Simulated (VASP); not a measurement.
## LuN in VASP 6.6.1, single-point calculation

INCAR

```
ISMEAR = -1
PREC = Accurate
LASPH = .TRUE.
ISIF = 2
NELECT = 13
LWAVE = .FALSE.
LCHARG = .FALSE.
ENCUT = 520
LREAL = .FALSE.
EDIFF = 1E-7
GGA = PE
SIGMA = 0.02
NELM = 85
NBANDS = 14
IBRION = -1
NSW = 0
```

KPOINTS

```
KPOINTS created by Atomic Simulation Environment
0
Monkhorst-Pack
10 10 10
0 0 0
```

POSCAR

```
Lu N
 1.0000000000000000
     0.0000000000000000    2.4347631184999998    2.4347631184999998
     2.4347631184999998    0.0000000000000000    2.4347631184999998
     2.4347631184999998    2.4347631184999998    0.0000000000000000
 Lu  N
   1   1
Cartesian
  0.0000000000000000  0.0000000000000000  0.0000000000000000
  2.4347631184999994  2.4347631184999994  2.4347631184999994
```

The recommended PBE PAW datasets give the neutral cell 14 valence electrons.

Command

```
mpirun -np 1 vasp_std
```

OSZICAR

```
N       E                     dE             d eps       ncg     rms          rms(c)
DAV:   1     0.351510375516E+02    0.35151E+02   -0.59040E+03  4538   0.102E+03
DAV:   2    -0.168270226801E+02   -0.51978E+02   -0.49161E+02  5286   0.406E+02
DAV:   3    -0.190885412167E+02   -0.22615E+01   -0.21904E+01  4442   0.659E+01
DAV:   4    -0.191006121128E+02   -0.12071E-01   -0.12057E-01  4402   0.288E+00
DAV:   5    -0.191007121504E+02   -0.10004E-03   -0.10001E-03  4240   0.219E-01    0.193E+01
DAV:   6    -0.188230132868E+02    0.27770E+00   -0.11841E+00  5180   0.149E+01    0.143E+01
DAV:   7    -0.188239205707E+02   -0.90728E-03   -0.80091E-02  4756   0.298E+00    0.711E+00
DAV:   8    -0.188262166285E+02   -0.22961E-02   -0.16315E-02  4686   0.996E-01    0.401E-01
DAV:   9    -0.188257030312E+02    0.51360E-03   -0.56799E-03  5282   0.667E-01    0.162E-01
DAV:  10    -0.188254898437E+02    0.21319E-03   -0.12569E-03  5050   0.444E-01    0.290E-02
DAV:  11    -0.188254877281E+02    0.21156E-05   -0.13925E-04  5042   0.114E-01    0.167E-02
DAV:  12    -0.188254870042E+02    0.72398E-06   -0.77904E-06  4720   0.215E-02    0.163E-02
DAV:  13    -0.188254853632E+02    0.16409E-05   -0.73664E-06  5068   0.250E-02    0.322E-03
DAV:  14    -0.188254853037E+02    0.59515E-07   -0.50373E-07  4588   0.655E-03
   1 F= -.18825485E+02 E0= -.18823980E+02  d E =-.301135E-02
```

Standard output (part)

```
POSCAR found type information on POSCAR LuN
 POSCAR found :  2 types and       2 ions
 LDA part: xc-table for (Slater+PW92), standard interpolation
 POSCAR, INCAR and KPOINTS ok, starting setup
 WAVECAR not read
 entering main loop
 the old and the new charge density differ
    0.193E+01
```

From OUTCAR

```
k-points           NKPTS =    110   k-points in BZ     NKDIM =    110   number of bands    NBANDS=     14

   NELECT =      13.0000    total number of electrons

   dimension x,y,z NGX =    28 NGY =   28 NGZ =   28
   dimension x,y,z NGXF=    56 NGYF=   56 NGZF=   56

  energy-cutoff  :      520.00
  volume of cell :       28.87
      direct lattice vectors                 reciprocal lattice vectors
     0.000000000  2.434763118  2.434763118    -0.205358787  0.205358787  0.205358787
     2.434763118  0.000000000  2.434763118     0.205358787 -0.205358787  0.205358787
     2.434763118  2.434763118  0.000000000     0.205358787  0.205358787 -0.205358787

 k-points in reciprocal lattice and weights: KPOINTS created by Atomic Simulation Env
   0.05000000  0.05000000  0.05000000       0.002
   0.15000000  0.05000000  0.05000000       0.006
   0.25000000  0.05000000  0.05000000       0.006
   0.35000000  0.05000000  0.05000000       0.006
   0.45000000  0.05000000  0.05000000       0.006
  -0.45000000  0.05000000  0.05000000       0.006
  -0.35000000  0.05000000  0.05000000       0.006
  -0.25000000  0.05000000  0.05000000       0.006
   ...

 E-fermi :   1.8047

 k-point     1 :       0.0500    0.0500    0.0500
  band No.  band energies     occupation
      1     -21.0258      2.00000
      2     -21.0094      2.00000
      3     -21.0094      2.00000
      4     -10.4257      2.00000
      5       2.6053      0.00000
      6       2.6999      0.00000
      7       2.6999      0.00000
      8       6.9777      0.00000
      9       7.5799      0.00000
     10       7.6310      0.00000
     11       7.6310      0.00000
     12       9.6188      0.00000
     13       9.6188      0.00000
     14      16.1824      0.00000

 k-point     2 :       0.1500    0.0500    0.0500
  band No.  band energies     occupation
      1     -21.1082      2.00000
      2     -21.0281      2.00000
      3     -21.0109      2.00000
      4     -10.2376      2.00000
      5       1.8786      0.04851
      6       2.3233      0.00000
      7       2.5360      0.00000
      8       7.4585      0.00000
      9       7.6735      0.00000
     10       7.8210      0.00000
     11       8.1839      0.00000
     12       9.9921      0.00000
     13      10.3499      0.00000
     14      17.0196      0.00000

 k-point     3 :       0.2500    0.0500    0.0500
  band No.  band energies     occupation
      1     -21.2871      2.00000
      2     -21.0486      2.00000
      3     -21.0231      2.00000
      4      -9.8323      2.00000
      5       0.7840      2.00000
      6       1.7615      1.79271
      7       2.0033      0.00010
      8       7.6329      0.00000
      9       8.4456      0.00000
     10       8.8367      0.00000
     11       9.0310      0.00000
     12      11.0400      0.00000
     13      11.5720      0.00000
     14      18.5273      0.00000

 k-point     4 :       0.3500    0.0500    0.0500
  band No.  band energies     occupation
      1     -21.4831      2.00000
      2     -21.0665      2.00000
      3     -21.0413      2.00000
      4      -9.3516      2.00000
      5      -0.2392      2.00000
      6       1.2691      2.00000
      7       1.4482      2.00000
      8       8.1597      0.00000
      9       9.3810      0.00000
     10       9.9151      0.00000
     11      10.1343      0.00000
     12      12.3609      0.00000
     13      12.9182      0.00000
     14      18.0911      0.00000

 ...

  Total       -6.9685448     -6.9685448     -6.9685448     -0.0000000     -0.0000000      0.0000000
  in kB     -386.7697857   -386.7697857   -386.7697857     -0.0000000     -0.0000000      0.0000000
  external PRESSURE =    -386.7697857 kB  Pullay stress =       0.0000000 kB

 POSITION                                       TOTAL-FORCE (eV/Angst)
 -----------------------------------------------------------------------------------
      0.00000      0.00000      0.00000        -0.000000     -0.000000      0.000000
      2.43476      2.43476      2.43476         0.000000      0.000000     -0.000000
 -----------------------------------------------------------------------------------
    total drift:                                0.000000      0.000000      0.000000

  FREE ENERGIE OF THE ION-ELECTRON SYSTEM (eV)
  ---------------------------------------------------
  free  energy   TOTEN  =       -18.8254853037 eV

  energy  without entropy=      -18.8224739550  energy(sigma->0) =      -18.82397963
```

It converged. Results: pressure -38.7 GPa.

The cell is charged and sits in a uniform background. The shifted mesh misses Γ, so a band edge there is missed.

On sound settings PBE gives a gap of 0.39 eV on its mesh and a pressure of -11.2 GPa for the intended cell.

The run took about 39 s on one core of a shared host (Intel Xeon Platinum 8488C) and held 0.19 GiB at most.
